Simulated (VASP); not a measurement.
# A vacancy on the Zn site in a supercell of ZnCu2SnS4

Wanted: what a vacancy on the Zn site costs in ZnCu2SnS4 and how the lattice relaxes round it. The start is a cell from a database of measured crystal structures.

Program: VASP 6.6.1. Level of theory: r2SCAN, no spin polarisation; plane waves and PAW (Sn, Zn, Cu, S), in the first sound run; inputs show where later runs differ. Results are calculated unless marked as measured.

### Step 1. The host crystal

The structure is tetragonal, space group I-4 (No. 82). Conventional cell: a = 5.434 Å, b = 5.434 Å, c = 10.850 Å, α = 90.00°, β = 90.00°, γ = 90.00°. Sn has 4 S at 2.41 Å nearest. Nearest to Zn lie 4 S at 2.33 Å. Nearest to Cu lie 4 S at 2.33 Å. Nearest to S lie 1 Zn at 2.33 Å and 2 Cu at 2.33 Å and 1 Sn at 2.41 Å. Farther neighbours and most contacts between anions are not listed.

Structure file:

```cif
data_structure
_symmetry_space_group_name_H-M 'P 1'
_symmetry_Int_Tables_number 1
_cell_length_a 6.6478
_cell_length_b 6.6478
_cell_length_c 6.6478
_cell_angle_alpha 131.751
_cell_angle_beta 131.751
_cell_angle_gamma 70.622
_cell_volume 160.20
loop_
_atom_site_label
_atom_site_type_symbol
_atom_site_fract_x
_atom_site_fract_y
_atom_site_fract_z
_atom_site_occupancy
Sn1 Sn 0.50000 0.50000 0.00000 1
Zn2 Zn 0.25000 0.75000 0.50000 1
Cu3 Cu 0.75000 0.25000 0.50000 1
Cu4 Cu 0.00000 0.00000 0.00000 1
S5 S 0.62799 0.62839 0.51280 1
S6 S 0.88481 0.37201 0.00040 1
S7 S 0.11559 0.11519 0.48720 1
S8 S 0.37161 0.88441 0.99960 1
```

### Step 2. The host at zero pressure

First cell and atoms are relaxed at a raised cutoff, so that later runs start from this functional's own cell.

INCAR reads:

```
SYSTEM = ZnCu2SnS4
PREC = Accurate
ENCUT = 390
EDIFF = 1E-06
NELM = 120
ISMEAR = 0
SIGMA = 0.05
LREAL = .FALSE.
ALGO = Normal
METAGGA = R2SCAN
LASPH = .TRUE.
NBANDS = 39
LORBIT = 11
LWAVE = .FALSE.
LCHARG = .FALSE.
KPAR = 4
IBRION = 2
NSW = 40
ISIF = 3
EDIFFG = -0.02
POTIM = 0.4
```

POSCAR reads:

```
ZnCu2SnS4
1.0
   -2.7171000000      2.7171000000      5.4248000000
    2.7171000000     -2.7171000000      5.4248000000
    2.7171000000      2.7171000000     -5.4248000000
Sn Zn Cu S
1 1 2 4
Direct
    0.5000000000      0.5000000000      0.0000000000
    0.2500000000      0.7500000000      0.5000000000
    0.7500000000      0.2500000000      0.5000000000
    0.0000000000      0.0000000000      0.0000000000
    0.6279900000      0.6283900000      0.5128000000
    0.8848100000      0.3720100000      0.0004000000
    0.1155900000      0.1151900000      0.4872000000
    0.3716100000      0.8844100000      0.9996000000
```

KPOINTS reads:

```
Automatic mesh
0
Gamma
5 5 5
0 0 0
```

PAW data sets: Sn, Zn, Cu and S (PBE family, release 64).

Run with:

```
$ mpirun -np 4 vasp_std
```

The program printed:

```text
[banner, memory and clock lines left out]
running    4 mpi-ranks, on    1 nodes
 distrk:  each k-point on    1 cores,    4 groups
 distr:  one band on    1 cores,    1 groups

 POSCAR found type information on POSCAR SnZnCuS
 POSCAR found :  4 types and       8 ions
|                                                                             |
|               ----> ADVICE to this user running VASP <----                  |
|                                                                             |
|     You enforced a specific xc type in the INCAR file but a different       |
|     [... a line on the potential file left out ...]
|     I HOPE YOU KNOW WHAT YOU ARE DOING!                                     |
|                                                                             |

 LDA part: xc-table for (None), standard interpolation
 POSCAR, INCAR and KPOINTS ok, starting setup
 FFT: planning ... GRIDC
 FFT: planning ... GRID_SOFT
 FFT: planning ... GRID
 WAVECAR not read
 entering main loop
       N       E                     dE             d eps       ncg     rms          rms(c)
DAV:   1     0.431605376014E+03    0.43161E+03   -0.23008E+04  1638   0.147E+03
DAV:   2    -0.346520817401E+02   -0.46626E+03   -0.44572E+03  1659   0.367E+02
DAV:   3    -0.100543637947E+03   -0.65892E+02   -0.64384E+02  2212   0.156E+02
DAV:   4    -0.104502779193E+03   -0.39591E+01   -0.39295E+01  2405   0.392E+01
DAV:   5    -0.104633194403E+03   -0.13042E+00   -0.13030E+00  2219   0.641E+00    0.166E+01
DAV:   6    -0.938707522612E+02    0.10762E+02   -0.41636E+01  2245   0.114E+02    0.139E+01
DAV:   7    -0.917908782521E+02    0.20799E+01   -0.95593E+00  2268   0.842E+01    0.947E+00
DAV:   8    -0.920843981261E+02   -0.29352E+00   -0.45155E+00  2524   0.338E+01    0.456E+00
DAV:   9    -0.919149081576E+02    0.16949E+00   -0.13357E+00  2277   0.224E+01    0.667E-01
DAV:  10    -0.919220460025E+02   -0.71378E-02   -0.74017E-02  2572   0.412E+00    0.265E-01
DAV:  11    -0.919229754534E+02   -0.92945E-03   -0.11664E-02  2453   0.208E+00    0.206E-01
DAV:  12    -0.919229821758E+02   -0.67225E-05   -0.27156E-03  2438   0.168E+00    0.942E-02
DAV:  13    -0.919231409109E+02   -0.15874E-03   -0.91840E-04  2574   0.490E-01    0.772E-02
DAV:  14    -0.919230990352E+02    0.41876E-04   -0.23932E-04  2637   0.284E-01    0.358E-02
DAV:  15    -0.919231068896E+02   -0.78544E-05   -0.10121E-04  2604   0.134E-01    0.982E-03
DAV:  16    -0.919231088365E+02   -0.19469E-05   -0.11620E-05  2077   0.406E-02    0.668E-03
DAV:  17    -0.919231086802E+02    0.15624E-06   -0.13321E-06  1378   0.129E-02
   1 F= -.91923109E+02 E0= -.91923109E+02  d E =-.919231E+02
 curvature:   0.00 expect dE= 0.000E+00 dE for cont linesearch  0.000E+00
 trial: gam= 0.00000 g(F)=  0.315E-01 g(S)=  0.173E-02 ort = 0.000E+00 (trialstep = 0.100E+01)
 search vector abs. value=  0.332E-01
 bond charge predicted
       N       E                     dE             d eps       ncg     rms          rms(c)
DAV:   1    -0.919623744137E+02   -0.39266E-01   -0.16152E+00  2201   0.966E+00    0.142E+00
DAV:   2    -0.919621871468E+02    0.18727E-03   -0.37392E-01  2396   0.109E+01    0.746E-01
DAV:   3    -0.919509325376E+02    0.11255E-01   -0.86427E-02  2269   0.644E+00    0.329E-01
DAV:   4    -0.919504456977E+02    0.48684E-03   -0.65415E-03  2101   0.578E-01    0.211E-01
DAV:   5    -0.919501643957E+02    0.28130E-03   -0.11732E-03  2788   0.581E-01    0.926E-02
DAV:   6    -0.919501156015E+02    0.48794E-04   -0.20113E-04  2453   0.197E-01    0.443E-02
DAV:   7    -0.919500965814E+02    0.19020E-04   -0.62015E-05  2534   0.173E-01    0.259E-02
DAV:   8    -0.919500933984E+02    0.31830E-05   -0.14281E-05  2175   0.134E-01    0.176E-02
DAV:   9    -0.919500928449E+02    0.55354E-06   -0.15523E-06  1237   0.196E-02
   2 F= -.91950093E+02 E0= -.91950093E+02  d E =-.269842E-01
[...]
3 F= -.91966075E+02 E0= -.91966075E+02  d E =-.429664E-01
[...]
4 F= -.91966131E+02 E0= -.91966131E+02  d E =-.430225E-01
[...]
5 F= -.91966128E+02 E0= -.91966128E+02  d E =-.430189E-01
[...]
6 F= -.91966542E+02 E0= -.91966542E+02  d E =-.414322E-03
 trial-energy change:   -0.000414  1 .order   -0.000486   -0.000774   -0.000198
 step:   1.7565(harm=  1.7565)  dis= 0.00281  next Energy=   -91.966648 (dE=-0.520E-03)
 bond charge predicted
       N       E                     dE             d eps       ncg     rms          rms(c)
DAV:   1    -0.919666777622E+02   -0.13573E-03   -0.65038E-03  2407   0.805E-01    0.105E-01
DAV:   2    -0.919666300411E+02    0.47721E-04   -0.18938E-03  2356   0.853E-01    0.568E-02
DAV:   3    -0.919665744461E+02    0.55595E-04   -0.44947E-04  2342   0.476E-01    0.244E-02
DAV:   4    -0.919665667400E+02    0.77061E-05   -0.34283E-05  2327   0.472E-02    0.149E-02
DAV:   5    -0.919665638617E+02    0.28784E-05   -0.32668E-06  1528   0.433E-02    0.604E-03
DAV:   6    -0.919665627107E+02    0.11509E-05   -0.17672E-06  1171   0.427E-02    0.271E-03
DAV:   7    -0.919665624897E+02    0.22099E-06   -0.97677E-07  1036   0.309E-02
   7 F= -.91966562E+02 E0= -.91966562E+02  d E =-.434874E-03
 curvature:  -0.88 expect dE=-0.201E-03 dE for cont linesearch -0.196E-05
 trial: gam= 0.32254 g(F)=  0.514E-04 g(S)=  0.178E-03 ort = 0.363E-04 (trialstep = 0.140E+01)
 search vector abs. value=  0.314E-03
 reached required accuracy - stopping structural energy minimisation
```

It took 16 min on 4 MPI ranks of AMD EPYC 7R43, shared host; peak memory 1.5 GiB; 65 min of CPU time.

The logs omit lines about the potential files and the build; timing stands in the text.

Parts of OUTCAR (step 2):

```text
ion  position               nearest neighbor table
   1  0.500  0.500  0.000-   5 2.41   6 2.41   7 2.41   8 2.41
   2  0.250  0.750  0.500-   5 2.33   6 2.33   7 2.33   8 2.33
   3  0.750  0.250  0.500-   6 2.33   7 2.33   8 2.33   5 2.33
   4  0.000  0.000  0.000-   8 2.33   5 2.33   7 2.33   6 2.33
   5  0.628  0.628  0.513-   2 2.33   4 2.33   3 2.33   1 2.41
   6  0.885  0.372  0.000-   2 2.33   4 2.33   3 2.33   1 2.41
   7  0.116  0.115  0.487-   2 2.33   4 2.33   3 2.33   1 2.41
   8  0.372  0.884  1.000-   2 2.33   4 2.33   3 2.33   1 2.41

  LATTYP: Found a body centered tetragonal cell.
 ALAT       =     5.4342000000
 C/A-ratio  =     1.9965404291

 Subroutine GETGRP returns: Found  4 space group operations
 (whereof  4 operations were pure point group operations)

The static configuration has the point symmetry S_4 .

 Found     21 irreducible k-points:

   k-points           NKPTS =     21   k-points in BZ     NKDIM =     21   number of bands    NBANDS=     39

   dimension x,y,z NGX =    48 NGY =   48 NGZ =   48
   dimension x,y,z NGXF=    96 NGYF=   96 NGZF=   96

   ENCUT  =  390.0 eV  28.66 Ry    5.35 a.u.  10.70 10.70 10.70*2*pi/ulx,y,z

   NELECT =      62.0000    total number of electrons

 k-points in reciprocal lattice and weights: Automatic mesh
   0.00000000  0.00000000  0.00000000       0.008
   0.20000000  0.00000000  0.00000000       0.064
   0.40000000 -0.00000000  0.00000000       0.064
   0.20000000  0.20000000  0.00000000       0.064
   0.40000000  0.20000000  0.00000000       0.064
  -0.40000000 -0.20000000 -0.40000000       0.064
  -0.40000000  0.20000000 -0.00000000       0.064
   0.40000000 -0.20000000 -0.20000000       0.064
  -0.20000000  0.20000000  0.00000000       0.032
[...]
-0.40000000  0.40000000  0.40000000       0.032
  -0.40000000 -0.40000000  0.40000000       0.016

 average (electrostatic) potential at core
       1 -49.5447       2 -40.4131       3 -71.3330       4 -71.3473       5 -90.5017
       6 -90.5017       7 -90.5017       8 -90.5017

 E-fermi :   4.6773

 k-point     1 :       0.0000    0.0000    0.0000
  band No.  band energies     occupation
    ...
     27       2.8066      2.00000
     28       2.9847      2.00000
     29       4.3895      2.00000
     30       4.3896      2.00000
     31       4.4617      2.00000
     32       4.9702      0.00000
     33       6.6062      0.00000
     34       7.5439      0.00000
     35       8.4291      0.00000
     36       8.4291      0.00000
    ...

 k-point     2 :       0.2000    0.0000    0.0000
  band No.  band energies     occupation
    ...
     27       2.9607      2.00000
     28       3.0754      2.00000
     29       3.7298      2.00000
     30       4.0803      2.00000
     31       4.3086      2.00000
     32       5.7352      0.00000
     33       7.1932      0.00000
     34       7.8088      0.00000
     35       8.1490      0.00000
     36       8.2974      0.00000
    ...

 k-point     3 :       0.4000   -0.0000    0.0000
  band No.  band energies     occupation
    ...
     27       3.0914      2.00000
     28       3.2116      2.00000
     29       3.3994      2.00000
     30       3.5404      2.00000
     31       4.0217      2.00000
     32       6.2461      0.00000
     33       7.8216      0.00000
     34       7.9235      0.00000
     35       8.5152      0.00000
     36       8.9432      0.00000
    ...

  Total        0.0828317      0.0828317      0.1522297      0.0000076     -0.0000000      0.0000000
  in kB        0.8402340      0.8402340      1.5441974      0.0000773     -0.0000000      0.0000000
  external PRESSURE =       1.0748885 kB  Pullay stress =       0.0000000 kB

  energy-cutoff  :      390.00
  volume of cell :      157.95
      direct lattice vectors                 reciprocal lattice vectors
    -2.704993866  2.704994864  5.396526508     0.000000034  0.184843269  0.092652190
     2.704993866 -2.704994864  5.396526508     0.184843269 -0.000000034  0.092652190
     2.704994864  2.704993866 -5.396526508     0.184843303  0.184843235  0.000000000

 POSITION                                       TOTAL-FORCE (eV/Angst)
 -----------------------------------------------------------------------------------
      0.00000      0.00000      5.39653         0.000000     -0.000000     -0.000000
      2.70499     -0.00000      2.69826        -0.000000     -0.000000     -0.000000
      0.00000      2.70499      2.69826        -0.000000     -0.000000     -0.000000
      0.00000     -0.00000      0.00000         0.000000     -0.000000     -0.000000
      1.39555      1.42850      4.00206        -0.004203      0.017105      0.004741
      1.27649      4.10055      1.39446        -0.017105     -0.004203     -0.004741
      1.30944      1.27649     -1.39446         0.004203     -0.017105      0.004741
      1.42850     -1.39555      6.79099         0.017105      0.004203     -0.004741
 -----------------------------------------------------------------------------------
    total drift:                               -0.000298     -0.000296      0.000381

  FREE ENERGIE OF THE ION-ELECTRON SYSTEM (eV)
  ---------------------------------------------------
  free  energy   TOTEN  =       -91.9665624897 eV

  energy  without entropy=      -91.9665624897  energy(sigma->0) =      -91.96656249

 reached required accuracy - stopping structural energy minimisation

 total charge
# of ion       s       p       d       tot
------------------------------------------
    1        1.280   1.619   0.339   3.237
    2        0.512   0.479   9.815  10.806
    3        0.369   0.393   9.288  10.050
    4        0.368   0.390   9.287  10.045
    5        1.316   2.412   0.000   3.728
    6        1.316   2.412   0.000   3.728
    7        1.316   2.412   0.000   3.728
    8        1.316   2.412   0.000   3.728
--------------------------------------------------
tot          7.792  12.530  28.728  49.050

[... 3 further parts left out ...]
```

This run has no spin polarisation, so a moment on Cu, if there is one, isn't seen. The gap is read on the k-mesh alone, so it is an upper bound where the band edges lie off the mesh. The PAW data sets were made with PBE, which is usual practice but a small mismatch for other functionals. The data set Sn keeps the semicore shell frozen, which is cheaper and a little less accurate. The run keeps the 4 symmetry operations of its start, so it cannot find a distortion of lower symmetry.

The steps of the relaxation:

```csv
step,energy less that of the first step (eV),largest force (eV/Å),pressure (GPa),volume (Å³)
1,0.0000,0.4515,-0.34,160.20
2,-0.0270,0.2755,-0.32,159.41
3,-0.0430,0.0617,-0.05,158.10
4,-0.0430,0.0584,-0.02,158.16
5,-0.0430,0.0579,-0.07,158.20
6,-0.0434,0.0255,0.08,158.01
7,-0.0435,0.0182,0.11,157.95
```

```csv
"conventional cell, symmetrised",before,after,change
a (Å),5.434,5.410,-0.4 %
b (Å),5.434,5.410,-0.4 %
c (Å),10.850,10.793,-0.5 %
volume (Å³/atom),20.02,19.74,-1.4 %
```

The atoms that moved most (Å, as changes of fractional coordinates times the final cell):

```csv
atom,dx,dy,dz,length
S6,-0.042,0.007,0.011,0.044
S8,0.042,-0.007,0.011,0.044
S7,-0.007,-0.042,-0.011,0.044
S5,0.007,0.042,-0.011,0.044
```

The relaxed structure:

```
Sn Zn Cu S
1.0
    -2.70499    2.70499    5.39653
     2.70499   -2.70499    5.39653
     2.70499    2.70499   -5.39653
Sn Zn Cu S
1 1 2 4
Cartesian
  0.0000 0.0000 5.3965
  2.7050 0.0000 2.6983
  0.0000 2.7050 2.6983
  0.0000 0.0000 0.0000
  1.3956 1.4285 4.0021
  -1.4285 1.3956 6.7910
  1.3094 1.2765 -1.3945
  4.1335 1.3094 1.3945
```

Numbers from this step:

```yaml
electronic_cycles: 63
electrons: 62
free_energy_toten: -91.9666 eV
fermi_energy: 4.677 eV
labelled_metallic_from_the_levels_on_this_mesh: no
gap_on_the_k_mesh: 0.5085 eV
least_direct_gap_on_the_k_mesh: 0.5085 eV
```

The run ended after 7 ionic steps, 0.043 eV below its first step, once forces and stress met EDIFFG = -0.02.

(Continued in part 2 of 7.)

[Lines on the potential files, build, host, timing and source positions are cut from VASP's logs without a mark.]

[Logs are printed without paths, hosts, clocks, repeated set-up lines and the standing remarks that a program may print on its own settings, such as how far it seeks lower states.]

[Hosts, paths, dates, database ids (printed as entryN), source tags and the programs' standing remarks are cut or masked in the printed files.]

[In band tables of VASP the shares of atoms and orbitals are scaled to a sum of 1 inside the atoms' spheres.]

[Runs that stopped without an error message from VASP are left out.]
